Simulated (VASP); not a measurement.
## SnSe2 with BLYP + D4: from relaxation to properties

What structure and properties does BLYP + D4 give SnSe2, and how near are they to the measured ones? The steps: full relaxation (BLYP + D4), single point with fields (BLYP + D4), bands along the symmetry lines (BLYP + D4), density of states (BLYP + D4), bands along the symmetry lines (r2SCAN), bands along the symmetry lines (BLYP + D4 + SOC) and independent-particle dielectric function (BLYP + D4). The start is a cell from a database of measured crystal structures.

Main program and level: VASP 6.6.1; BLYP with D4; plane waves and PAW (Sn_d, Se), in the first sound run; inputs show where later runs differ.

**Measured values to reproduce.**

For SnSe2, hexagonal layered (undoped polycrystalline, melt reaction and annealing), “Metallic conduction induced by direct anion site doping in layered SnSe2” (2016, pmc:4726434) gives, by powder X-ray diffraction: lattice constant a (a, undoped sample A) 3.81043 ± 0.00035 Å; lattice constant c (c, undoped sample A) 6.13279 ± 0.00037 Å.

Most raw output is cut from this account.

**1. The structure**

Before any relaxation, the start is as follows. It takes space group P-3m1 (No. 164, trigonal). The conventional cell has a = 3.811 Å, b = 3.811 Å, c = 6.136 Å, α = 90.00°, β = 90.00°, γ = 120.00°. Nearest to Sn lie 6 Se at 2.68 Å. Nearest to Se lie 3 Sn at 2.68 Å. Farther neighbours and most contacts between anions are not listed.

As a file:

```cif
data_structure
_symmetry_space_group_name_H-M 'P 1'
_symmetry_Int_Tables_number 1
_cell_length_a 3.8110
_cell_length_b 3.8110
_cell_length_c 6.1360
_cell_angle_alpha 90.000
_cell_angle_beta 90.000
_cell_angle_gamma 120.000
_cell_volume 77.18
loop_
_atom_site_label
_atom_site_type_symbol
_atom_site_fract_x
_atom_site_fract_y
_atom_site_fract_z
_atom_site_occupancy
Sn1 Sn 0.00000 0.00000 0.00000 1
Se2 Se 0.66667 0.33333 0.75100 1
Se3 Se 0.33333 0.66667 0.24900 1
```

**2. Full relaxation (BLYP + D4)**

The start need not lie at this functional's minimum. ISIF = 3 frees volume, shape and positions, and EDIFFG sets the threshold on forces and stress at which the search stops. BLYP comes from molecular chemistry and underbinds dense solids. A dispersion term adds the long-range attraction that semilocal functionals lack. D4 lets the coefficients depend on atomic charges too.

INCAR

```
SYSTEM = SnSe2
PREC = Accurate
ENCUT = 400
EDIFF = 1E-06
NELM = 100
ISMEAR = -1
SIGMA = 0.05
LREAL = .FALSE.
ALGO = Normal
GGA = B5
ALDAX = 1
AGGAX = 1
AGGAC = 1
ALDAC = 0
IVDW = 13
VDW_S6 = 1
VDW_S8 = 2.34076671
VDW_A1 = 0.44488865
VDW_A2 = 4.0933009
LORBIT = 11
LWAVE = .FALSE.
LCHARG = .FALSE.
IBRION = 2
NSW = 60
ISIF = 3
EDIFFG = -0.01
```

POSCAR

```
SnSe2
1.0
    3.8110000000      0.0000000000      0.0000000000
   -1.9055000000      3.3004228138      0.0000000000
    0.0000000000      0.0000000000      6.1360000000
Sn Se
1 2
Direct
    0.0000000000      0.0000000000      0.0000000000
    0.6666666667      0.3333333333      0.7510000000
    0.3333333333      0.6666666667      0.2490000000
```

KPOINTS

```
Automatic mesh
0
Gamma
7 7 4
0 0 0
```

PAW data sets: Sn_d and Se (PBE family, release 64).

Run with:

```bash
$ mpirun -np 1 vasp_std
```

Wall time 5 min (1 MPI rank of Intel Xeon Platinum 8488C (Sapphire Rapids), shared host); peak memory 0.19 GiB.

The gap is read on the k-mesh alone, so it is an upper bound where the band edges lie off the mesh. The PAW data sets were made with PBE, which is usual practice but a small mismatch for other functionals. The run keeps the 12 symmetry operations of its start, so it cannot find a distortion of lower symmetry.

Relaxation path:

| step | energy less that of the first step (eV) | largest force (eV/Å) | pressure (GPa) | volume (Å³) |
| --- | --- | --- | --- | --- |
| 1 | 0.0000 | 1.1107 | 5.08 | 77.18 |
| 2 | -0.0441 | 0.3528 | -3.69 | 86.65 |
| 3 | -0.1070 | 0.2088 | -0.46 | 82.28 |
| 4 | -0.1070 | 0.2240 | -0.34 | 82.18 |
| 5 | -0.1131 | 0.1997 | -0.30 | 81.63 |
| 6 | -0.1274 | 0.1235 | -0.02 | 80.01 |
| 7 | -0.1352 | 0.0377 | 0.82 | 76.81 |
| 8 | -0.1362 | 0.0101 | 0.58 | 77.66 |
| 9 | -0.1412 | 0.0358 | 0.21 | 77.76 |
| 10 | -0.1445 | 0.1160 | -0.44 | 77.94 |
| 11 | -0.1466 | 0.0272 | -0.04 | 77.37 |
| 12 | -0.1466 | 0.0159 | 0.04 | 77.29 |
| 13 | -0.1466 | 0.0179 | 0.01 | 77.30 |
| 14 | -0.1466 | 0.0147 | -0.01 | 77.34 |
| 15 | -0.1466 | 0.0137 | -0.01 | 77.36 |
| 16 | -0.1467 | 0.0112 | -0.02 | 77.39 |
| 17 | -0.1467 | 0.0067 | -0.04 | 77.45 |

| conventional cell, symmetrised | before | after | change |
| --- | --- | --- | --- |
| a (Å) | 3.811 | 3.908 | +2.5 % |
| b (Å) | 3.811 | 3.908 | +2.5 % |
| c (Å) | 6.136 | 5.857 | -4.5 % |
| volume (Å³/atom) | 25.73 | 25.82 | +0.3 % |

The atoms that moved most (Å, as changes of fractional coordinates times the final cell):

| atom | dx | dy | dz | length |
| --- | --- | --- | --- | --- |
| Se2 | 0.000 | 0.000 | -0.138 | 0.138 |
| Se3 | 0.000 | 0.000 | 0.138 | 0.138 |

Final coordinates:

```cif
data_structure
_symmetry_space_group_name_H-M 'P 1'
_symmetry_Int_Tables_number 1
_cell_length_a 3.9076
_cell_length_b 3.9076
_cell_length_c 5.8569
_cell_angle_alpha 90.000
_cell_angle_beta 90.000
_cell_angle_gamma 120.000
_cell_volume 77.45
loop_
_atom_site_label
_atom_site_type_symbol
_atom_site_fract_x
_atom_site_fract_y
_atom_site_fract_z
_atom_site_occupancy
Sn1 Sn 0.00000 0.00000 0.00000 1
Se2 Se 0.66667 0.33333 0.72739 1
Se3 Se 0.33333 0.66667 0.27261 1
```

Numbers from this step:

```
electrons                       : 26
bands                           : 17
irreducible k-points            : 28
symmetry operations             : 12
free energy (TOTEN)             : -12.12 eV
energy at zero smearing         : -12.12 eV
Fermi energy                    : 5.027 eV
pressure                        : -0.03701 GPa
metallic                        : no
valence top at k                : 0.1429, 0, 0
conduction bottom at k          : 0, 0, 0
least direct gap at k           : 0, 0, 0
SCF cycles over all ionic steps : 108
gap on the k-mesh               : 0.2533 eV
least direct gap on the k-mesh  : 0.3486 eV
```

It ends with a largest force of 0.007 eV/Å and a pressure of -0.04 GPa. The volume lies +0.3 % from that of the database's start.

**3. Single point with fields (BLYP + D4)**

A single point on the relaxed cell gives a clean self-consistent state, with density, ELF and potential written out.

Edit INCAR of step 2 so:

```diff
@@ -21,6 +21,5 @@
 LWAVE = .FALSE.
-LCHARG = .FALSE.
-IBRION = 2
-NSW = 60
-ISIF = 3
-EDIFFG = -0.01
+LCHARG = .TRUE.
+ISIF = 2
+LELF = .TRUE.
+LVHAR = .TRUE.
```

POSCAR

```
SnSe2
1.0
    3.9075611574      0.0000000000      0.0000000000
   -1.9537805787      3.3840472291      0.0000000000
    0.0000000000      0.0000000000      5.8568729576
Sn Se
1 2
Direct
    0.0000000000      0.0000000000      0.0000000000
    0.6666666667      0.3333333333      0.7273948134
    0.3333333333      0.6666666667      0.2726051866
```

KPOINTS is that of step 2.

Run with:

```bash
$ mpirun -np 1 vasp_std
```

Run time: 36 s. Hardware: 1 MPI rank; peak memory 0.18 GiB.

This step gave:

| Quantity | Value |
| --- | --- |
| SCF cycles | 13 |
| free energy (TOTEN) | -12.13 eV |
| pressure | -0.02044 GPa |

Valence electrons inside each PAW sphere by angular momentum. Sphere charges, by row:

| atom | s (e) | p (e) | d (e) | tot (e) |
| --- | --- | --- | --- | --- |
| Sn1 | 1.095 | 0.972 | 10.08 | 12.14 |
| Se2 | 1.499 | 2.303 | 0.026 | 3.828 |
| Se3 | 1.499 | 2.303 | 0.026 | 3.828 |

Electrostatic potential energy in the ac plane at fractional y = 0.000, with atoms of Sn within 0.2 Å of it. With pseudopotentials it is smooth inside the atoms' cores, unlike the true potential.

Values in eV, 20 rows by 14 columns, each cell a mean:
```
-91 -88 -62 -27  -6  -1   1   2   1  -2 -10 -37 -74 -89
-78 -69 -43 -16  -3   0   1   2   1  -1  -5 -23 -52 -73
-36 -29 -14  -4  -1   0   1   1   1   0  -2  -6 -19 -32
 -9  -7  -3  -1   0   0  -1  -1  -1   0   0  -2  -4  -8
 -1   0   1   1   1   0  -2  -2  -1   0   1   1   0   0
  2   2   2   2   1   0  -2  -2  -1   0   2   2   2   2
  3   3   3   3   2   1   0  -1   0   1   3   3   3   3
  4   4   4   4   3   2   1   1   2   3   3   4   4   4
  4   4   4   4   4   3   3   3   3   4   4   4   4   4
  4   4   4   4   4   4   4   4   4   4   4   4   4   4
  4   4   4   4   4   4   3   3   3   4   4   4   4   4
  4   4   4   4   3   3   2   2   2   3   4   4   4   4
  4   4   3   3   3   1   0   0   0   2   3   3   4   4
  3   3   3   3   2   0  -1  -2  -1   1   2   3   3   3
  0   0   1   1   1  -1  -2  -2  -2   0   1   1   1   0
 -3  -3  -1   0   1   0  -1  -2  -1   0   0   0  -2  -3
-28 -22 -10  -3  -1   0   0   0   0   0  -1  -4 -14 -24
-63 -53 -31 -10  -2   0   1   1   1   0  -3 -15 -39 -57
-91 -86 -58 -25  -5   0   1   2   1  -1  -8 -34 -70 -88
-91 -91 -68 -32  -7  -1   1   2   1  -2 -12 -42 -80 -91
```
Columns run along a (3.9 Å; values clipped at the 3rd and 97th percentile), rows up along c (5.9 Å). Atoms in or near the plane, at fractional coordinates: Sn at (0.00, 0.00).

ELF in the ac plane at fractional y = 0.000, with atoms of Sn within 0.2 Å of it. It is the smooth field of the valence electrons, not physical close to the nuclei.

Values, 20 rows by 14 columns, each cell a mean:
```
0.09 0.09 0.26 0.38 0.30 0.24 0.17 0.14 0.19 0.26 0.33 0.37 0.19 0.08
0.15 0.22 0.36 0.37 0.31 0.32 0.30 0.29 0.30 0.32 0.32 0.38 0.32 0.19
0.35 0.37 0.36 0.33 0.41 0.49 0.52 0.53 0.51 0.47 0.38 0.33 0.37 0.37
0.30 0.29 0.29 0.36 0.50 0.60 0.65 0.66 0.64 0.58 0.46 0.34 0.29 0.30
0.19 0.20 0.25 0.37 0.54 0.68 0.72 0.73 0.71 0.64 0.49 0.33 0.23 0.20
0.10 0.11 0.18 0.33 0.54 0.69 0.74 0.75 0.73 0.65 0.48 0.28 0.15 0.11
0.03 0.05 0.11 0.26 0.47 0.64 0.71 0.73 0.70 0.59 0.41 0.21 0.08 0.04
0.02 0.02 0.07 0.17 0.34 0.50 0.58 0.60 0.56 0.45 0.29 0.13 0.05 0.02
0.01 0.01 0.03 0.07 0.13 0.20 0.24 0.26 0.23 0.17 0.11 0.05 0.02 0.01
0.00 0.01 0.02 0.03 0.06 0.08 0.10 0.11 0.10 0.07 0.05 0.03 0.01 0.01
0.01 0.01 0.02 0.05 0.10 0.15 0.18 0.20 0.18 0.13 0.08 0.04 0.02 0.01
0.01 0.02 0.05 0.13 0.25 0.38 0.45 0.48 0.44 0.34 0.21 0.10 0.03 0.01
0.03 0.04 0.10 0.24 0.44 0.62 0.69 0.71 0.68 0.57 0.39 0.19 0.07 0.03
0.07 0.08 0.15 0.31 0.52 0.68 0.74 0.75 0.73 0.64 0.46 0.25 0.11 0.07
0.17 0.18 0.23 0.36 0.55 0.68 0.73 0.74 0.72 0.65 0.49 0.32 0.21 0.18
0.25 0.25 0.28 0.38 0.52 0.64 0.69 0.70 0.68 0.61 0.48 0.34 0.26 0.25
0.36 0.36 0.34 0.34 0.43 0.52 0.56 0.57 0.55 0.50 0.40 0.33 0.35 0.36
0.24 0.30 0.38 0.35 0.34 0.39 0.39 0.38 0.39 0.38 0.33 0.37 0.37 0.28
0.08 0.11 0.28 0.38 0.30 0.25 0.19 0.17 0.21 0.27 0.32 0.38 0.22 0.09
0.26 0.08 0.22 0.37 0.30 0.21 0.13 0.10 0.15 0.24 0.33 0.35 0.14 0.10
```
Columns run along a (3.9 Å), rows up along c (5.9 Å). Atoms in or near the plane, at fractional coordinates: Sn at (0.00, 0.00).

Valence density in the ac plane at fractional y = 0.000, with atoms of Sn within 0.2 Å of it. It is the smooth field of the valence electrons, not physical close to the nuclei.

Ten steps, logarithmic in the rise over the least value, from '_' (0 e/Å³) to '@' (12 e/Å³), each cell a mean:
```
@@%%##==::..........::++##@@
%%##++--::........::::==**##
++==--::::::::::::::::::--==
::::::::::::::::::::::::::::
........::::::::::::........
____......::::::::::....____
______......::::::....______
________..............______
__________........__________
____________....____________
____________......__________
__________..........________
________....::::::....______
______....::::::::::....____
........::::::::::::........
::::....::::::::::::::....::
==----::::::::::::::::::--==
##**==--::........::::--++**
@@%%**==::..........::++##%%
@@@@##==::..........--++%%@@
```
Columns run along a (3.9 Å), rows up along c (5.9 Å). Atoms in or near the plane, at fractional coordinates: Sn at (0.00, 0.00).

In this run the pressure is -0.02 GPa, small enough to go on.

**4. Bands along the symmetry lines (BLYP + D4)**

The mesh alone shows little of the dispersion and can miss band extrema, so KPOINTS_OPT adds a path through the symmetry points after the self-consistent cycle.

Edit INCAR of step 3 so:

```diff
@@ -21,5 +21,2 @@
 LWAVE = .FALSE.
-LCHARG = .TRUE.
-ISIF = 2
-LELF = .TRUE.
-LVHAR = .TRUE.
+LCHARG = .FALSE.
```

POSCAR is that of step 3.

KPOINTS is that of step 3.

KPOINTS_OPT

```
Line mode
16
Line-mode
Reciprocal
  0.00000000   0.00000000   0.00000000 GAMMA
  0.50000000   0.00000000   0.00000000 M

  0.50000000   0.00000000   0.00000000 M
  0.33333333   0.33333333   0.00000000 K

  0.33333333   0.33333333   0.00000000 K
  0.00000000   0.00000000   0.00000000 GAMMA

  0.00000000   0.00000000   0.00000000 GAMMA
  0.00000000   0.00000000   0.50000000 A

  0.00000000   0.00000000   0.50000000 A
  0.50000000   0.00000000   0.50000000 L

  0.50000000   0.00000000   0.50000000 L
  0.33333333   0.33333333   0.50000000 H

  0.33333333   0.33333333   0.50000000 H
  0.00000000   0.00000000   0.50000000 A

  0.50000000   0.00000000   0.50000000 L
  0.50000000   0.00000000   0.00000000 M

  0.33333333   0.33333333   0.00000000 K
  0.33333333   0.33333333   0.50000000 H
```

Run with:

```bash
$ mpirun -np 1 vasp_std
```

The job ended after 98 s (1 MPI rank; peak memory 0.2 GiB).

Spin-orbit coupling is off here; with elements this heavy it splits and shifts levels by tenths of an eV or more.

This step gave:

| Item | Value |
| --- | --- |
| least gap on mesh and path | 0.1982 eV |
| least direct gap on mesh and path | 0.3486 eV |
| valence top at k | 0.06667, 0.06667, 0 |

Electronic bands along the path, in eV, zero at the valence-band top; v1 is the highest filled band, c1 the lowest empty one:

| point | v4 | v3 | v2 | v1 | c1 | c2 |
| --- | --- | --- | --- | --- | --- | --- |
| Γ | -0.97 | -0.88 | -0.88 | -0.15 | 0.20 | 2.75 |
| 0.47 of the way | -2.49 | -2.16 | -0.42 | -0.34 | 1.52 | 3.39 |
| M | -3.36 | -2.86 | -1.92 | -0.52 | 0.98 | 3.30 |
| 0.53 of the way | -3.27 | -3.16 | -1.90 | -1.66 | 0.70 | 4.81 |
| K | -3.46 | -3.22 | -2.20 | -2.20 | 0.34 | 6.03 |
| 0.53 of the way | -3.32 | -1.45 | -1.44 | -0.35 | 1.44 | 4.28 |
| Γ | -0.97 | -0.88 | -0.88 | -0.15 | 0.20 | 2.75 |
| 0.47 of the way | -1.12 | -1.12 | -0.67 | -0.67 | 1.28 | 2.71 |
| A | -1.20 | -1.20 | -0.52 | -0.52 | 2.03 | 2.52 |
| 0.47 of the way | -2.06 | -1.84 | -1.52 | -0.94 | 0.97 | 4.03 |
| L | -2.47 | -2.03 | -1.33 | -1.30 | 0.51 | 3.83 |
| 0.47 of the way | -3.57 | -2.96 | -0.76 | -0.64 | 1.12 | 3.98 |
| H | -4.38 | -3.93 | -0.40 | -0.40 | 1.93 | 4.02 |
| 0.47 of the way | -2.92 | -2.42 | -1.23 | -0.94 | 1.42 | 3.94 |
| A | -1.20 | -1.20 | -0.52 | -0.52 | 2.03 | 2.52 |
| jump to L | -2.47 | -2.03 | -1.33 | -1.30 | 0.51 | 3.83 |
| 0.47 of the way | -2.81 | -2.68 | -1.10 | -0.93 | 0.30 | 3.71 |
| M | -3.36 | -2.86 | -1.92 | -0.52 | 0.98 | 3.30 |
| jump to K | -3.46 | -3.22 | -2.20 | -2.20 | 0.34 | 6.03 |
| 0.53 of the way | -4.08 | -3.64 | -1.15 | -1.15 | 1.18 | 4.90 |
| H | -4.38 | -3.93 | -0.40 | -0.40 | 1.93 | 4.02 |

Of the projections kept (Sn, Se), the largest for each band there; the rest of the weight can lie on other orbitals:

| point | v4 | v3 | v2 | v1 | c1 | c2 |
| --- | --- | --- | --- | --- | --- | --- |
| Γ | Se 0.79 | Se 0.93 | Se 0.93 | Se 0.85 | Se 0.58 | Sn 0.55 |
| M | Se 0.78 | Se 0.71 | Se 0.85 | Se 0.93 | Se 0.65 | Sn 0.61 |
| K | Se 0.68 | Se 0.64 | Se 0.93 | Se 0.93 | Se 0.60 | Se 0.60 |
| Γ | Se 0.79 | Se 0.93 | Se 0.93 | Se 0.85 | Se 0.58 | Sn 0.55 |
| A | Se 0.83 | Se 0.83 | Se 0.93 | Se 0.93 | Se 0.64 | Sn 0.68 |
| L | Se 0.67 | Se 0.72 | Se 0.84 | Se 0.94 | Se 0.67 | Se 0.63 |

The path lowers the gap by 0.06 eV against the mesh alone, so a band edge lies off the mesh.

**5. Density of states (BLYP + D4)**

A density of states needs more k-points than a total energy; ISMEAR = -5 takes tetrahedra, and LORBIT projects the states on the PAW spheres. The mesh is finer than in the run before.

Edit INCAR of step 4 so:

```diff
@@ -5,3 +5,3 @@
 NELM = 100
-ISMEAR = -1
+ISMEAR = -5
 SIGMA = 0.05
@@ -22 +22,2 @@
 LCHARG = .FALSE.
+NEDOS = 2001
```

POSCAR is that of step 4.

KPOINTS

```
Automatic mesh
0
Gamma
10 10 6
0 0 0
```

Run with:

```bash
$ mpirun -np 1 vasp_std
```

It took 69 s on 1 MPI rank; peak memory 0.22 GiB.

This step gave:

| Property | Result |
| --- | --- |
| irreducible k-points | 72 |
| Fermi energy | 4.920 eV |
| pressure | -0.02940 GPa |
| valence top at k | 0.1, 0, 0 |
| conduction bottom at k | 0, 0.4, 0.3333 |
| gap on the k-mesh | 0.1221 eV |
| least direct gap on the k-mesh | 0.3482 eV |

The density of states has structure finer than the step of the table below, so its rows give means over 0.5 eV, whole bins alone (the curve runs from -12.0 to 3.68 eV). Peaks (eV: height): total -7.36: 3.48, -2.48: 2.89, -1.33: 3.33, -0.57: 4.00; Se p -2.48: 1.15, -1.33: 1.63, -0.57: 2.24, 1.42: 0.898; Sn p -4.07: 0.280, -3.31: 0.369, -2.76: 0.379, -1.33: 0.185; Sn s -7.36: 1.76, -6.53: 0.680, 0.94: 0.465; Se s -7.24: 0.16, -6.53: 0.235, -2.48: 0.0412.

States under -12.0 eV and over 3.7 eV are left out. Density of states against energy, zero at the valence-band top; means over each step; values in states/eV/cell:

| energy (eV) | total | Se p | Sn p | Sn s | Se s |
| --- | --- | --- | --- | --- | --- |
| -8.0 | 0 | 0 | 0 | 0 | 0 |
| -7.5 | 1.06 | 0.126 | 4.7e-4 | 0.535 | 0.0378 |
| -7.0 | 1.45 | 0.171 | 0.00165 | 0.696 | 0.116 |
| -6.5 | 1.08 | 0.134 | 9.7e-4 | 0.453 | 0.155 |
| -6.0 | 0.344 | 0.0417 | 3.5e-4 | 0.135 | 0.0685 |
| -5.5 | 0.0376 | 0.00429 | 8.6e-6 | 0.0145 | 0.00895 |
| -5.0 | 0.127 | 0.0391 | 0.0185 | 1.2e-4 | 0.00167 |
| -4.5 | 1.15 | 0.365 | 0.166 | 0.00139 | 0.0144 |
| -4.0 | 1.65 | 0.539 | 0.240 | 0.00461 | 0.0222 |
| -3.5 | 1.90 | 0.665 | 0.258 | 0.0112 | 0.0257 |
| -3.0 | 2.39 | 0.893 | 0.321 | 0.0151 | 0.0276 |
| -2.5 | 2.52 | 0.998 | 0.329 | 0.0132 | 0.0340 |
| -2.0 | 1.87 | 0.817 | 0.178 | 0.0100 | 0.0209 |
| -1.5 | 2.62 | 1.25 | 0.161 | 0.0206 | 0.0232 |
| -1.0 | 2.88 | 1.50 | 0.0912 | 0.0188 | 0.0224 |
| -0.5 | 2.67 | 1.50 | 0.0435 | 0.00906 | 0.0170 |
| 0.0 | 0.222 | 0.127 | 0.00593 | 0.00126 | 0.00318 |
| 0.5 | 0.501 | 0.181 | 0.00710 | 0.107 | 0.00771 |
| 1.0 | 1.86 | 0.729 | 0.0317 | 0.387 | 0.0171 |
| 1.5 | 1.59 | 0.666 | 0.0334 | 0.339 | 0.0196 |
| 2.0 | 0.0524 | 0.0222 | 0.00114 | 0.0113 | 8.3e-4 |
| 2.5 | 0.00388 | 2.7e-4 | 0.00119 | 2.7e-5 | 3.9e-4 |
| 3.0 | 0.183 | 0.0176 | 0.0544 | 8.6e-4 | 0.0156 |

The gap on this mesh is 0.12 eV. In the top eV of the valence band the largest shares in the PAW spheres are Se p 55 %; in the lowest eV of the conduction band, Se p 38 % and Sn s 21 %. The rest lies in smaller channels or between the spheres.

**6. Bands along the symmetry lines (r2SCAN)**

This step: r2SCAN; plane waves and PAW (Sn_d, Se) (VASP 6.6.1).

Levels along the symmetry lines show where the bands peak and cross; KPOINTS_OPT computes them in the converged potential. r2SCAN adds the kinetic-energy density, costs more than a GGA and is run with LASPH.

INCAR

```
SYSTEM = SnSe2
PREC = Accurate
ENCUT = 400
EDIFF = 1E-06
NELM = 100
ISMEAR = -1
SIGMA = 0.05
LREAL = .FALSE.
ALGO = Normal
METAGGA = R2SCAN
LASPH = .TRUE.
LORBIT = 11
LWAVE = .FALSE.
LCHARG = .FALSE.
```

POSCAR is that of step 5.

KPOINTS

```
Automatic mesh
0
Gamma
7 7 4
0 0 0
```

KPOINTS_OPT is that of step 4.

Run with:

```bash
$ mpirun -np 1 vasp_std
```

Wall time 5 min (1 MPI rank); peak memory 0.2 GiB.

This step gave:

- irreducible k-points: 28
- free energy (TOTEN): -54.5359 eV
- energy at zero smearing: -54.5358 eV
- Fermi energy: 4.489 eV
- pressure: -1.477 GPa
- least gap on mesh and path: 0.4835 eV
- least direct gap on mesh and path: 0.7366 eV
- valence top at k: 0.06667, 0.06667, 0
- conduction bottom at k: 0, 0.4286, 0.25

The electronic bands at the labelled points (eV, zero at the valence-band top; v1 is the highest filled band, c1 the lowest empty one):

| point | v4 | v3 | v2 | v1 | c1 | c2 |
| --- | --- | --- | --- | --- | --- | --- |
| Γ | -1.01 | -0.93 | -0.93 | -0.13 | 0.61 | 3.07 |
| 0.47 of the way | -2.56 | -2.26 | -0.45 | -0.35 | 1.82 | 3.79 |
| M | -3.49 | -2.99 | -1.94 | -0.56 | 1.18 | 3.69 |
| 0.53 of the way | -3.43 | -3.28 | -1.95 | -1.72 | 0.94 | 5.25 |
| K | -3.62 | -3.36 | -2.27 | -2.27 | 0.59 | 6.54 |
| 0.53 of the way | -3.47 | -1.50 | -1.50 | -0.37 | 1.75 | 4.75 |
| Γ | -1.01 | -0.93 | -0.93 | -0.13 | 0.61 | 3.07 |
| 0.47 of the way | -1.17 | -1.17 | -0.72 | -0.72 | 1.62 | 3.04 |
| A | -1.25 | -1.25 | -0.57 | -0.57 | 2.38 | 2.88 |
| 0.47 of the way | -2.12 | -1.93 | -1.58 | -0.99 | 1.26 | 4.43 |
| L | -2.59 | -2.09 | -1.36 | -1.33 | 0.73 | 4.17 |
| 0.47 of the way | -3.73 | -3.07 | -0.80 | -0.67 | 1.41 | 4.37 |
| H | -4.58 | -4.10 | -0.43 | -0.43 | 2.27 | 4.45 |
| 0.47 of the way | -3.05 | -2.51 | -1.27 | -0.97 | 1.71 | 4.35 |
| A | -1.25 | -1.25 | -0.57 | -0.57 | 2.38 | 2.88 |
| jump to L | -2.59 | -2.09 | -1.36 | -1.33 | 0.73 | 4.17 |
| 0.47 of the way | -2.90 | -2.81 | -1.14 | -0.98 | 0.54 | 4.03 |
| M | -3.49 | -2.99 | -1.94 | -0.56 | 1.18 | 3.69 |
| jump to K | -3.62 | -3.36 | -2.27 | -2.27 | 0.59 | 6.54 |
| 0.53 of the way | -4.27 | -3.80 | -1.20 | -1.20 | 1.46 | 5.35 |
| H | -4.58 | -4.10 | -0.43 | -0.43 | 2.27 | 4.45 |

Of the projections kept (Sn, Se), the largest for each band there; the rest of the weight can lie on other orbitals:

| point | v4 | v3 | v2 | v1 | c1 | c2 |
| --- | --- | --- | --- | --- | --- | --- |
| Γ | Se 0.79 | Se 0.93 | Se 0.93 | Se 0.86 | Se 0.57 | Sn 0.56 |
| M | Se 0.78 | Se 0.71 | Se 0.85 | Se 0.93 | Se 0.62 | Sn 0.60 |
| K | Se 0.68 | Se 0.64 | Se 0.92 | Se 0.92 | Se 0.58 | Se 0.61 |
| Γ | Se 0.79 | Se 0.93 | Se 0.93 | Se 0.86 | Se 0.57 | Sn 0.56 |
| A | Se 0.82 | Se 0.82 | Se 0.92 | Se 0.92 | Se 0.62 | Sn 0.68 |
| L | Se 0.67 | Se 0.72 | Se 0.94 | Se 0.85 | Se 0.63 | Se 0.64 |

Force by atom:

| atom | x (eV/Å) | y (eV/Å) | z (eV/Å) | size |
| --- | --- | --- | --- | --- |
| Sn1 | 0.000 | 0.000 | 0.000 | 0.000 |
| Se2 | 0.000 | 0.000 | 0.564 | 0.564 |
| Se3 | 0.000 | 0.000 | -0.564 | 0.564 |

The gap moves by +0.29 eV against BLYP with D4.

The path shows an indirect gap of 0.50 eV (valence top between K and Γ, conduction bottom between L and M). The least direct gap is 0.74 eV.

[end of part 1 of 2]

[Lines on the potential files, build, host, timing and source positions are cut from VASP's logs without a mark.]

[Logs are printed without paths, hosts, clocks, repeated set-up lines and the standing remarks that a program may print on its own settings, such as how far it seeks lower states.]

[Hosts, paths, dates, database ids (printed as entryN), source tags and the programs' standing remarks are cut or masked in the printed files.]

[A measured line is paired with the nearest computed mode of its activity, which favours agreement.]

[In band tables of VASP the shares of atoms and orbitals are scaled to a sum of 1 inside the atoms' spheres.]
